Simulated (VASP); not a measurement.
# CuH2PbSO6 (Linarite): energy above the fitted minimum against volume, fitted and tested on a withheld row

System: CuH2PbSO6 (Linarite), 2 Cu, 4 H, 2 Pb, 2 S and 12 O in the cell, space group P2_1/m. From the study “CuH2PbSO6 (Linarite): structure and properties in VASP”.

Method: Birch-Murnaghan fit, rev-vdW-DF2; plane waves and PAW (VASP 6.6.1). Spin-orbit coupling is left out, and with elements this heavy it would split and shift bands near the Fermi level. The k-sampling is coarse for a metal, so the Fermi level, pressures and the shape of the cell carry errors. A metal found without U or exact exchange in such a compound may be an artefact of the functional and of the small cell. Magnetism was not tested. No search among competing phases was made, and a listed structure need not be the one stable at ambient conditions. All values are for a static lattice at zero temperature.

Results; the value marked ? is withheld:

| volume (Å³/atom) | energy above the fitted minimum (eV/atom) |
| --- | --- |
| 10.755 | 0.02020 |
| 10.984 | ? |
| 11.213 | 0.00241 |
| 11.441 | 0.00002 |
| 11.67 | 0.00139 |
| 11.899 | 0.00607 |
| 12.128 | 0.01378 |

Q: What energy above the fitted minimum should the row at volume = 10.984 Å³/atom hold? Fit a suitable law to the other rows.

**Law.** Energy against volume follows the Birch–Murnaghan form, which is a polynomial in the Eulerian strain: third order, a cubic in t = (V/11.441)^(−2/3) − 1. In symbols, E = c0 + c1 t + c2 t² + c3 t³, with energy above the fitted minimum in eV/atom.

**Fit.** Least squares on 6 rows gives c0 = 2.9879e-5, c1 = 0.034101, c2 = 10.4592 and c3 = 2.84429.

| volume (Å³/atom) | t | computed | fit | computed − fit |
| --- | --- | --- | --- | --- |
| 10.755 | 0.042083 | 0.02020 | 0.020200 | 0.000000 |
| 11.213 | 0.01351 | 0.00241 | 0.002407 | 0.000003 |
| 11.441 | 0 | 0.00002 | 0.000030 | -0.000010 |
| 11.67 | -0.013125 | 0.00139 | 0.001378 | 0.000012 |
| 11.899 | -0.025828 | 0.00607 | 0.006077 | -0.000007 |
| 12.128 | -0.03813 | 0.01378 | 0.013778 | 0.000002 |

The slope vanishes at t = -0.001631, so the minimum lies at V = 11.441 × (1 + t)^(−3/2) = 11.47 Å³/atom. There B = V d²E/dV² = (4/9)(1 + t)² (d²E/dt²) / V = 129 GPa.

**Prediction.** At volume = 10.984 Å³/atom, t = 0.027548, so the law predicts 0.008966 eV/atom. The computed value is 0.00899 eV/atom, 0.000024 above the prediction. The row lies between fitted rows, so this is an interpolation. The miss is 3.2 times the rms residual of the fit, 0.000007.

Measured cost of this study's runs, whether or not they are used above (VASP, rev-vdW-DF2, CuH2PbSO6, 22 atoms, cutoff 520 eV), all on 8 MPI ranks of Intel Xeon 6975P-C (Granite Rapids), shared host:

| run | k-mesh | runs | wall time |
| --- | --- | --- | --- |
| cell relaxation | 4×4×2 | 1 | 10 min |
| SCF | 5×4×2 | 8 | 75 s to 2.8 min each |
| SCF and bands | 5×4×2 | 1 | 7 min |
| SCF and DOS | 7×5×3 | 1 | 5.1 min |

[Hosts, paths, dates, database ids (printed as entryN), source tags and the programs' standing remarks are cut or masked in the printed files.]

[A measured line is paired with the nearest computed mode of its activity, which favours agreement.]

[In band tables of VASP the shares of atoms and orbitals are scaled to a sum of 1 inside the atoms' spheres.]
